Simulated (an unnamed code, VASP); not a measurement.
## SiC214: VASP beside the unnamed code

Aim: how closely do two programs agree when they are given the same cell, functional and k mesh? The cell is taken from a series of runs on this material, whose earlier steps may have relaxed, scaled, displaced or heated it; both programs get it as it stands.

Program: the unnamed code. Level of theory: plane waves, with VASP 6.6.1 beside it; LDA. Results are calculated unless marked as measured.

### 1. Starting point

The cell holds 215 atoms: 214 C and 1 Si. Its edges and angles: a = 10.595 Å, b = 10.595 Å, c = 10.595 Å, α = 90.0°, β = 90.0°, γ = 90.0°. It derives from C (C (Fd-3m)). Nearest the centre at fractional (0.458, 0.458, 0.542): Si215 at 0.00 Å, C110 at 1.95 Å, C109 at 1.95 Å, C108 at 1.95 Å, C105 at 1.95 Å, C112 at 1.95 Å, C113 at 1.95 Å, C127 at 2.66 Å. The cell carries charge −1.

### 2. The unnamed code: single point, LDA

The unnamed code runs on its default PAW (the set named soft_2) files.

A single point takes one fixed geometry, so differences don't come from the geometry; what else differs is listed under the comparison.

File input.yaml:

```yaml
crystal:
  lattice:
    - [10.59520894, 0.0, 0.0]
    - [0.0, 10.59520894, 0.0]
    - [0.0, 0.0, 10.59520894]
  atoms:
    - { symbol: C, position: [-0.000218995, -0.000218995, 0.166587003] }
    - { symbol: C, position: [0.00042891, 0.166741121, -0.00042891] }
    - { symbol: C, position: [0.166741121, 0.00042891, -0.00042891] }
    - { symbol: C, position: [0.166588963, 0.166588963, 0.165771511] }
    - { symbol: C, position: [0.083279719, 0.083279719, 0.249427972] }
    - { symbol: C, position: [0.083646029, 0.250176565, 0.082343024] }
    - { symbol: C, position: [0.250176565, 0.083646029, 0.082343024] }
    - { symbol: C, position: [0.249560082, 0.249560082, 0.248670819] }
    - { symbol: C, position: [3.0914e-05, 3.0914e-05, 0.499882288] }
    - { symbol: C, position: [-8.6106e-05, 0.166204814, 0.333031792] }
    - { symbol: C, position: [0.166204814, -8.6106e-05, 0.333031792] }
    - { symbol: C, position: [0.167636234, 0.167636234, 0.499326187] }
    - { symbol: C, position: [0.084090046, 0.084090046, 0.582608276] }
    - { symbol: C, position: [0.08315935, 0.250016421, 0.41567771] }
    - { symbol: C, position: [0.250016421, 0.08315935, 0.41567771] }
    - { symbol: C, position: [0.253456035, 0.253456035, 0.580070376] }
    - { symbol: C, position: [0.00042891, 0.00042891, 0.833258879] }
    - { symbol: C, position: [0.001085731, 0.167215697, 0.666340012] }
    - { symbol: C, position: [0.167215697, 0.001085731, 0.666340012] }
    - { symbol: C, position: [0.16765004, 0.16765004, 0.83234996] }
    - { symbol: C, position: [0.08400825, 0.08400825, 0.91599175] }
    - { symbol: C, position: [0.08526653, 0.251302151, 0.748697849] }
    - { symbol: C, position: [0.251302151, 0.08526653, 0.748697849] }
    - { symbol: C, position: [0.251302151, 0.251302151, 0.91473347] }
    - { symbol: C, position: [-0.000440392, 0.333171916, 0.165879002] }
    - { symbol: C, position: [3.0914e-05, 0.500117712, -3.0914e-05] }
    - { symbol: C, position: [0.167215697, 0.333659988, -0.001085731] }
    - { symbol: C, position: [0.165121923, 0.500204677, 0.165322258] }
    - { symbol: C, position: [0.08198512, 0.416458186, 0.248459061] }
    - { symbol: C, position: [0.082541864, 0.583490946, 0.082896746] }
    - { symbol: C, position: [0.249942052, 0.416879674, 0.082558269] }
    - { symbol: C, position: [0.247769556, 0.58325229, 0.247886458] }
    - { symbol: C, position: [0.000257856, 0.333324929, 0.499818176] }
    - { symbol: C, position: [-0.000778868, 0.499783188, 0.33327919] }
    - { symbol: C, position: [0.16454932, 0.333410573, 0.331106693] }
    - { symbol: C, position: [0.166568048, 0.500452743, 0.499547257] }
    - { symbol: C, position: [0.084060843, 0.417404836, 0.582595164] }
    - { symbol: C, position: [0.08283506, 0.583528889, 0.416471111] }
    - { symbol: C, position: [0.247470621, 0.415655565, 0.412471677] }
    - { symbol: C, position: [0.247470621, 0.587528323, 0.584344435] }
    - { symbol: C, position: [0.001085731, 0.333659988, 0.832784303] }
    - { symbol: C, position: [0.000257856, 0.500181824, 0.666675071] }
    - { symbol: C, position: [0.169410213, 0.335183241, 0.664816759] }
    - { symbol: C, position: [0.167636234, 0.500673813, 0.832363766] }
    - { symbol: C, position: [0.084090046, 0.417391724, 0.915909954] }
    - { symbol: C, position: [0.08315935, 0.58432229, 0.749983579] }
    - { symbol: C, position: [0.253456035, 0.419929624, 0.746543965] }
    - { symbol: C, position: [0.250016421, 0.58432229, 0.91684065] }
    - { symbol: C, position: [-0.000994114, 0.666486297, 0.166983166] }
    - { symbol: C, position: [-0.000218995, 0.833412997, 0.000218995] }
    - { symbol: C, position: [0.166204814, 0.666968208, 8.6106e-05] }
    - { symbol: C, position: [0.166090834, 0.833383143, 0.166616857] }
    - { symbol: C, position: [0.082434373, 0.7500739, 0.2499261] }
    - { symbol: C, position: [0.083249865, 0.916881857, 0.083118143] }
    - { symbol: C, position: [0.249694655, 0.750458048, 0.083251032] }
    - { symbol: C, position: [0.249694655, 0.916748968, 0.249541952] }
    - { symbol: C, position: [-0.000778868, 0.66672081, 0.500216812] }
    - { symbol: C, position: [-0.000994114, 0.833016834, 0.333513703] }
    - { symbol: C, position: [0.165333681, 0.667102781, 0.332897219] }
    - { symbol: C, position: [0.165121923, 0.834677742, 0.499795323] }
    - { symbol: C, position: [0.08198512, 0.751540939, 0.583541814] }
    - { symbol: C, position: [0.082541864, 0.917103254, 0.416509054] }
    - { symbol: C, position: [0.247769556, 0.752113542, 0.41674771] }
    - { symbol: C, position: [0.249942052, 0.917441731, 0.583120326] }
    - { symbol: C, position: [-8.6106e-05, 0.666968208, 0.833795186] }
    - { symbol: C, position: [-0.000440392, 0.834120998, 0.666828084] }
    - { symbol: C, position: [0.16454932, 0.668893307, 0.666589427] }
    - { symbol: C, position: [0.166588963, 0.834228489, 0.833411037] }
    - { symbol: C, position: [0.083279719, 0.750572028, 0.916720281] }
[... 13 lines left out ...]
    - { symbol: C, position: [0.333410573, 0.16454932, 0.331106693] }
    - { symbol: C, position: [0.499783188, -0.000778868, 0.33327919] }
    - { symbol: C, position: [0.500452743, 0.166568048, 0.499547257] }
    - { symbol: C, position: [0.417404836, 0.084060843, 0.582595164] }
    - { symbol: C, position: [0.415655565, 0.247470621, 0.412471677] }
    - { symbol: C, position: [0.583528889, 0.08283506, 0.416471111] }
    - { symbol: C, position: [0.587528323, 0.247470621, 0.584344435] }
    - { symbol: C, position: [0.333659988, 0.001085731, 0.832784303] }
    - { symbol: C, position: [0.335183241, 0.169410213, 0.664816759] }
    - { symbol: C, position: [0.500181824, 0.000257856, 0.666675071] }
    - { symbol: C, position: [0.500673813, 0.167636234, 0.832363766] }
    - { symbol: C, position: [0.417391724, 0.084090046, 0.915909954] }
    - { symbol: C, position: [0.419929624, 0.253456035, 0.746543965] }
    - { symbol: C, position: [0.58432229, 0.08315935, 0.749983579] }
    - { symbol: C, position: [0.58432229, 0.250016421, 0.91684065] }
    - { symbol: C, position: [0.333133974, 0.333133974, 0.166172198] }
    - { symbol: C, position: [0.333324929, 0.500181824, -0.000257856] }
    - { symbol: C, position: [0.500181824, 0.333324929, -0.000257856] }
    - { symbol: C, position: [0.499258027, 0.499258027, 0.16739798] }
    - { symbol: C, position: [0.41621012, 0.41621012, 0.249905185] }
    - { symbol: C, position: [0.416481039, 0.583337934, 0.083594993] }
    - { symbol: C, position: [0.583337934, 0.416481039, 0.083594993] }
    - { symbol: C, position: [0.581479621, 0.581479621, 0.252747351] }
    - { symbol: C, position: [0.333600151, 0.333600151, 0.489682115] }
    - { symbol: C, position: [0.32913454, 0.501007297, 0.330807758] }
    - { symbol: C, position: [0.501007297, 0.32913454, 0.330807758] }
    - { symbol: Si, position: [0.458331431, 0.458331431, 0.541668569] }
    - { symbol: C, position: [0.406344977, 0.583062712, 0.416937288] }
    - { symbol: C, position: [0.583062712, 0.406344977, 0.416937288] }
    - { symbol: C, position: [0.583062712, 0.583062712, 0.593655023] }
    - { symbol: C, position: [0.335183241, 0.335183241, 0.830589787] }
    - { symbol: C, position: [0.333600151, 0.510317885, 0.666399849] }
    - { symbol: C, position: [0.510317885, 0.333600151, 0.666399849] }
    - { symbol: C, position: [0.500452743, 0.500452743, 0.833431952] }
    - { symbol: C, position: [0.417404836, 0.417404836, 0.915939157] }
    - { symbol: C, position: [0.415655565, 0.587528323, 0.752529379] }
    - { symbol: C, position: [0.587528323, 0.415655565, 0.752529379] }
    - { symbol: C, position: [0.583528889, 0.583528889, 0.91716494] }
    - { symbol: C, position: [0.332340572, 0.666646442, 0.166496487] }
    - { symbol: C, position: [0.333171916, 0.834120998, 0.000440392] }
    - { symbol: C, position: [0.499783188, 0.66672081, 0.000778868] }
    - { symbol: C, position: [0.499271139, 0.832572816, 0.167427184] }
    - { symbol: C, position: [0.41598905, 0.749026628, 0.250973372] }
    - { symbol: C, position: [0.416545151, 0.916631949, 0.083368051] }
    - { symbol: C, position: [0.583002874, 0.749447166, 0.084422868] }
    - { symbol: C, position: [0.583002874, 0.915577132, 0.250552834] }
    - { symbol: C, position: [0.32913454, 0.669192242, 0.498992703] }
    - { symbol: C, position: [0.332340572, 0.833503513, 0.333353558] }
    - { symbol: C, position: [0.496733238, 0.663206828, 0.336793172] }
    - { symbol: C, position: [0.499258027, 0.83260202, 0.500741973] }
    - { symbol: C, position: [0.41621012, 0.750094815, 0.58378988] }
    - { symbol: C, position: [0.416481039, 0.916405007, 0.416662066] }
    - { symbol: C, position: [0.581479621, 0.747252649, 0.418520379] }
    - { symbol: C, position: [0.583337934, 0.916405007, 0.583518961] }
    - { symbol: C, position: [0.333410573, 0.668893307, 0.83545068] }
    - { symbol: C, position: [0.333133974, 0.833827802, 0.666866026] }
    - { symbol: C, position: [0.501007297, 0.669192242, 0.67086546] }
    - { symbol: C, position: [0.500204677, 0.834677742, 0.834878077] }
    - { symbol: C, position: [0.416458186, 0.751540939, 0.91801488] }
    - { symbol: C, position: [0.416879674, 0.917441731, 0.750057948] }
    - { symbol: C, position: [0.58325229, 0.752113542, 0.752230444] }
    - { symbol: C, position: [0.583490946, 0.917103254, 0.917458136] }
    - { symbol: C, position: [0.666486297, -0.000994114, 0.166983166] }
    - { symbol: C, position: [0.666968208, 0.166204814, 8.6106e-05] }
    - { symbol: C, position: [0.833412997, -0.000218995, 0.000218995] }
    - { symbol: C, position: [0.833383143, 0.166090834, 0.166616857] }
    - { symbol: C, position: [0.7500739, 0.082434373, 0.2499261] }
    - { symbol: C, position: [0.750458048, 0.249694655, 0.083251032] }
    - { symbol: C, position: [0.916881857, 0.083249865, 0.083118143] }
    - { symbol: C, position: [0.916748968, 0.249694655, 0.249541952] }
    - { symbol: C, position: [0.66672081, -0.000778868, 0.500216812] }
    - { symbol: C, position: [0.667102781, 0.165333681, 0.332897219] }
    - { symbol: C, position: [0.833016834, -0.000994114, 0.333513703] }
    - { symbol: C, position: [0.834677742, 0.165121923, 0.499795323] }
    - { symbol: C, position: [0.751540939, 0.08198512, 0.583541814] }
    - { symbol: C, position: [0.752113542, 0.247769556, 0.41674771] }
    - { symbol: C, position: [0.917103254, 0.082541864, 0.416509054] }
    - { symbol: C, position: [0.917441731, 0.249942052, 0.583120326] }
    - { symbol: C, position: [0.666968208, -8.6106e-05, 0.833795186] }
    - { symbol: C, position: [0.668893307, 0.16454932, 0.666589427] }
    - { symbol: C, position: [0.834120998, -0.000440392, 0.666828084] }
    - { symbol: C, position: [0.834228489, 0.166588963, 0.833411037] }
    - { symbol: C, position: [0.750572028, 0.083279719, 0.916720281] }
    - { symbol: C, position: [0.751329181, 0.249560082, 0.750439918] }
    - { symbol: C, position: [0.917656976, 0.083646029, 0.749823435] }
    - { symbol: C, position: [0.917656976, 0.250176565, 0.916353971] }
    - { symbol: C, position: [0.666646442, 0.332340572, 0.166496487] }
    - { symbol: C, position: [0.66672081, 0.499783188, 0.000778868] }
    - { symbol: C, position: [0.834120998, 0.333171916, 0.000440392] }
    - { symbol: C, position: [0.832572816, 0.499271139, 0.167427184] }
    - { symbol: C, position: [0.749026628, 0.41598905, 0.250973372] }
    - { symbol: C, position: [0.749447166, 0.583002874, 0.084422868] }
    - { symbol: C, position: [0.916631949, 0.416545151, 0.083368051] }
    - { symbol: C, position: [0.915577132, 0.583002874, 0.250552834] }
    - { symbol: C, position: [0.669192242, 0.32913454, 0.498992703] }
    - { symbol: C, position: [0.663206828, 0.496733238, 0.336793172] }
    - { symbol: C, position: [0.833503513, 0.332340572, 0.333353558] }
    - { symbol: C, position: [0.83260202, 0.499258027, 0.500741973] }
    - { symbol: C, position: [0.750094815, 0.41621012, 0.58378988] }
    - { symbol: C, position: [0.747252649, 0.581479621, 0.418520379] }
    - { symbol: C, position: [0.916405007, 0.416481039, 0.416662066] }
    - { symbol: C, position: [0.916405007, 0.583337934, 0.583518961] }
    - { symbol: C, position: [0.668893307, 0.333410573, 0.83545068] }
    - { symbol: C, position: [0.669192242, 0.501007297, 0.67086546] }
    - { symbol: C, position: [0.833827802, 0.333133974, 0.666866026] }
    - { symbol: C, position: [0.834677742, 0.500204677, 0.834878077] }
    - { symbol: C, position: [0.751540939, 0.416458186, 0.91801488] }
    - { symbol: C, position: [0.752113542, 0.58325229, 0.752230444] }
    - { symbol: C, position: [0.917441731, 0.416879674, 0.750057948] }
    - { symbol: C, position: [0.917103254, 0.583490946, 0.917458136] }
    - { symbol: C, position: [0.665360712, 0.665360712, 0.168603667] }
    - { symbol: C, position: [0.666486297, 0.833016834, 0.000994114] }
    - { symbol: C, position: [0.833016834, 0.666486297, 0.000994114] }
    - { symbol: C, position: [0.832654613, 0.832654613, 0.167345387] }
    - { symbol: C, position: [0.749012822, 0.749012822, 0.250987178] }
    - { symbol: C, position: [0.749921742, 0.916233952, 0.083766048] }
    - { symbol: C, position: [0.916233952, 0.749921742, 0.083766048] }
    - { symbol: C, position: [0.916233952, 0.916233952, 0.250078258] }
    - { symbol: C, position: [0.663206828, 0.663206828, 0.503266762] }
    - { symbol: C, position: [0.665360712, 0.831396333, 0.334639288] }
    - { symbol: C, position: [0.831396333, 0.665360712, 0.334639288] }
    - { symbol: C, position: [0.832572816, 0.832572816, 0.500728861] }
    - { symbol: C, position: [0.749026628, 0.749026628, 0.58401095] }
    - { symbol: C, position: [0.749447166, 0.915577132, 0.416997126] }
    - { symbol: C, position: [0.915577132, 0.749447166, 0.416997126] }
    - { symbol: C, position: [0.916631949, 0.916631949, 0.583454849] }
    - { symbol: C, position: [0.667102781, 0.667102781, 0.834666319] }
    - { symbol: C, position: [0.666646442, 0.833503513, 0.667659428] }
    - { symbol: C, position: [0.833503513, 0.666646442, 0.667659428] }
    - { symbol: C, position: [0.833383143, 0.833383143, 0.833909166] }
    - { symbol: C, position: [0.7500739, 0.7500739, 0.917565627] }
    - { symbol: C, position: [0.750458048, 0.916748968, 0.750305345] }
    - { symbol: C, position: [0.916748968, 0.750458048, 0.750305345] }
    - { symbol: C, position: [0.916881857, 0.916881857, 0.916750135] }
total_charge: -1
basis:
  ecutwfc: 420
  xc_grid: 2
hamiltonian:
  xc: lda
kpoints:
  mp_grid: { grid: [1, 1, 1] }
magnetization:
  spin_polarized: true
  initial_magnetization: 1
  spin_locking: { lock_magnetization: hard }
scf:
  occupations: { method: fermi_dirac, width: 0.01 }
  max_iter: 120
  n_extra_bands: 20
  lower_state_search: "off"
output:
  forces: true
checkpoint:
  read: "../ground.run"
  write: "../ground_at_excited.run"
  compress: false
  write_wavefunctions: true
  write_every: 100000
```

Run with:

```console
$ dft run input.yaml --threads 32 --pin off --max-ram 84787MiB --backend cuda --events-out ev --progress --plain --runs-dir out --max-vram 78GiB
```

Numbers of over 12 decimals in the logs are rounded to 6 here.

Log:

```text
Warning: the band count 451 (scf.n_extra_bands) hosts the net moment |M| = 1.0000 μB (N_el = 861) but caps the reachable moment at 2·n_bands − N_el = 41.0000 μB, below the 646 bands that the automatic rule leaves for it — a moment growing past the seed, or the majority channel's smearing tail, pins there with fewer empty majority states than that count leaves; raise or omit scf.n_extra_bands unless the cap is intende
Warning: checkpoint.read: the run can stay near the saved state's solution: 215 site(s) moved relative to the saved geometry (max |Δs| = 6.412e-4 fractional); the SCF starts from the saved state under `checkpoint.density_extrapolation: transplant`, in force with no word given; its orbitals are not used off its sites. A run without `checkpoint.read` takes nothing of the state. A lower free energy from it at the same p
scf.n_extra_bands = 20 over 431 filled bands (N_el = 861.0): the run solves 451 bands
Engine: dft, aarch64-unknown-linux-gnu
Pseudopotentials: kind: paw
Pseudopotential: C, paw, valence charge 4, recommended cutoff 420 eV (normal), C.paw
Pseudopotential: Si, paw, valence charge 4, recommended cutoff 420 eV (normal), Si.paw
Functional definition: SPW92
  exchange = slater_x
  correlation = pw_c
device memory: the entry about to start is reckoned to put 6.8 GiB on a device that reports 143.7 GiB free (of which the cap on the GPU budget leaves the run 78.0 GiB)
GPU FFT provider: cuFFT
GPU libraries: cuBLAS 13.8.1, cuFFT 12.4.0, cuSOLVER 12.3.2
GPU matrix products: emulated (plane waves: as basis.precision tells), large ones in fixed point in workspaces of 1.00 GiB
Crystal: 215 atoms, lattice volume = 1189.402 Å³
Basis set: ecut = 420 eV, 23127 PW (Γ), exchange–correlation on 144×144×144 points (8 copies of the dense FFT grid, shifted against one another)
Bands: 451, of which v1, the nominal top of the filled ones, is band 431 counted from 1 (430 counted from 0)
Symmetry: 12 space group operations
Space group: R-3m (ITA 166), of the structure as read, at distance tolerance 1.1e-4 Å
Magnetic group: BNS 166.97 (UNI 1327), of the structure as read, at distance tolerance 1.1e-4 Å
k-points: 1
Non-local potential: C, projectors of the file, l = 0: 2, l = 1: 2, l = 2: 1
Non-local potential: Si, projectors of the file, l = 0: 2, l = 1: 2, l = 2: 2
PAW form: soft (Blöchl's): semilocal exchange-correlation on the pseudo side does not see the compensation charge
PAW frozen core: C, regenerated for the run's functional, and the local potential with it (the file was generated under x = pbe(κ = 0.804, μ = 0.219515), c = pbe(β = 0.066725))
[...]
SCF iter   9: F=-52587.302224 eV  HF=-52587.302224 eV  |Δ(HF+E_count)|=   2.62e-8  Δρ=3.43e-7 (↑3.19e-7 ↓3.43e-7)  dr2=1.82e-8  dr2_m=6.66e-12  M=1.000 μB ∫|m|=1.046 μB  Hψ=2453
SCF 1 converged in 9 iterations: F = -52587.302224 eV  dr2 = 1.82e-8
[...]
device memory: the entry about to start is reckoned to put 6.3 GiB (of the 7.0 GiB reckoned in all, the device holds 0.6 GiB already) on a device that reports 143.0 GiB free (of which the cap on the GPU budget leaves the run 77.4 GiB)
NSCF: frozen V_eff on 1 k-points
[...]
SCF converged after 9 iterations
Stability checked in part: among states of this total moment the steps that led to this state did not find it unstable. No probe was made; neither looks for a lower state of another moment (fixed_total_moment; see scf.lower_state_search)
Magnetization: 1.0000 μB (431.0000 up, 430.0000 down)
Absolute magnetization: 1.0475 μB (∫|ρ↑−ρ↓|, with the PAW one-centre terms)
Spin contamination: 0.0005 ħ² per cell (⟨S²⟩ above its minimum at these occupations)
Per-site moments (μB) at R_I (Å): [(0.000772583, 0.630422), (0.000491375, 0.629382), (0.000491375, 0.629382), (0.00103367, 0.627908), (0.000573206, 0.630427), (0.000297362, 0.629382), (0.000297362, 0.629382), (0.000127056, 0.627908), (0.00106266, 0.6
Free energy (F): -52587.302224 eV
Harris-Foulkes:  -52587.302224 eV  (|F-HF|=1.62e-8)
Internal energy: -52587.288361 eV  (E = F + TS)
E sigma→0 (E₀):  -52587.295292 eV
Entropy (-TS):   -0.013863 eV (-0.064 meV/atom)
Fermi energy:    14.585549 (↑ 16.092327, ↓ 14.585549) eV
--- Per-component energies (eV) ---
  E_band       = 3902.074883
  E_kinetic    = 20049.528064
  E_local      = -13298.277525  (includes V_loc(G=0)·N_el)
  E_nonlocal   = 6000.915654
  E_hartree    = 2906.527398
  E_xc         = -10474.107600
  E_vxc        = -13020.668435  (∫ρ·V_xc dr)
  E_paw        = -20146.694676  (= ΣΔE_a)
  E_vpaw       = -1642.479610  (= ΣTr[D̂ρ^β])
  E_aug_tail   = 0.001870  (compensation charges beyond the density's cutoff)
  E_ewald      = -37638.712032
  E_core_change = 13.530487  (= ΣΔE_core)
  E_smearing   = -0.013863  (= −TS)
  E_closure    = -0.000000  (closes the sum)
  E_deformation_potential = -22.219276  (in the stress; not in F)
  Σ components = -52587.302224   (vs F -52587.302224, Δ=0.00e0)
--- Forces (eV/Å), atoms counted from 1 ---
  atom   1  C      0.01367298     0.01367298    -0.02813535
  atom   2  C      0.02850726     0.01637780    -0.02850726
  atom   3  C      0.01637780     0.02850726    -0.02850726
  atom   4  C     -0.00174620    -0.00174620    -0.07072949
  atom   5  C     -0.01194270    -0.01194270     0.04817146
  atom   6  C     -0.02732845    -0.03214698     0.05095927
  [... 209 more lines of this table ...]
  max |Σ_I F_I| component: 1.49e-16 eV/Å
--- Band table (eV) ---
  k-point 0 ↑: bands = ["-8.1715", "-7.1693", "-7.1693", "-7.1620", "-7.1620", "-7.0795", "-6.9747", "-6.1733", "-6.1330", "-6.1330", "-6.1291", "-6.1291", "-6.1260", "-6.1260", "-6.0702", "-6.0530", 
  k-point 0 ↓: bands = ["-8.1680", "-7.1669", "-7.1669", "-7.1574", "-7.1574", "-7.0769", "-6.9678", "-6.1697", "-6.1297", "-6.1297", "-6.1260", "-6.1260", "-6.1221", "-6.1221", "-6.0675", "-6.0461",
```

Wall time 2.1 s (1 × NVIDIA GB200 (shared by up to 2 runs) with 32 threads of Arm Neoverse V2, shared host); peak memory 1.4 GiB.

[end of part 1 of 2]

[Lines on the potential files, build, host, timing and source positions are cut from VASP's logs without a mark.]

[Logs are printed without paths, hosts, clocks, repeated set-up lines and the standing remarks that a program may print on its own settings, such as how far it seeks lower states.]

[Hosts, paths, dates, database ids (printed as entryN), source tags and the programs' standing remarks are cut or masked in the printed files.]

[VASP runs that did not converge can be left out without a line of their own.]
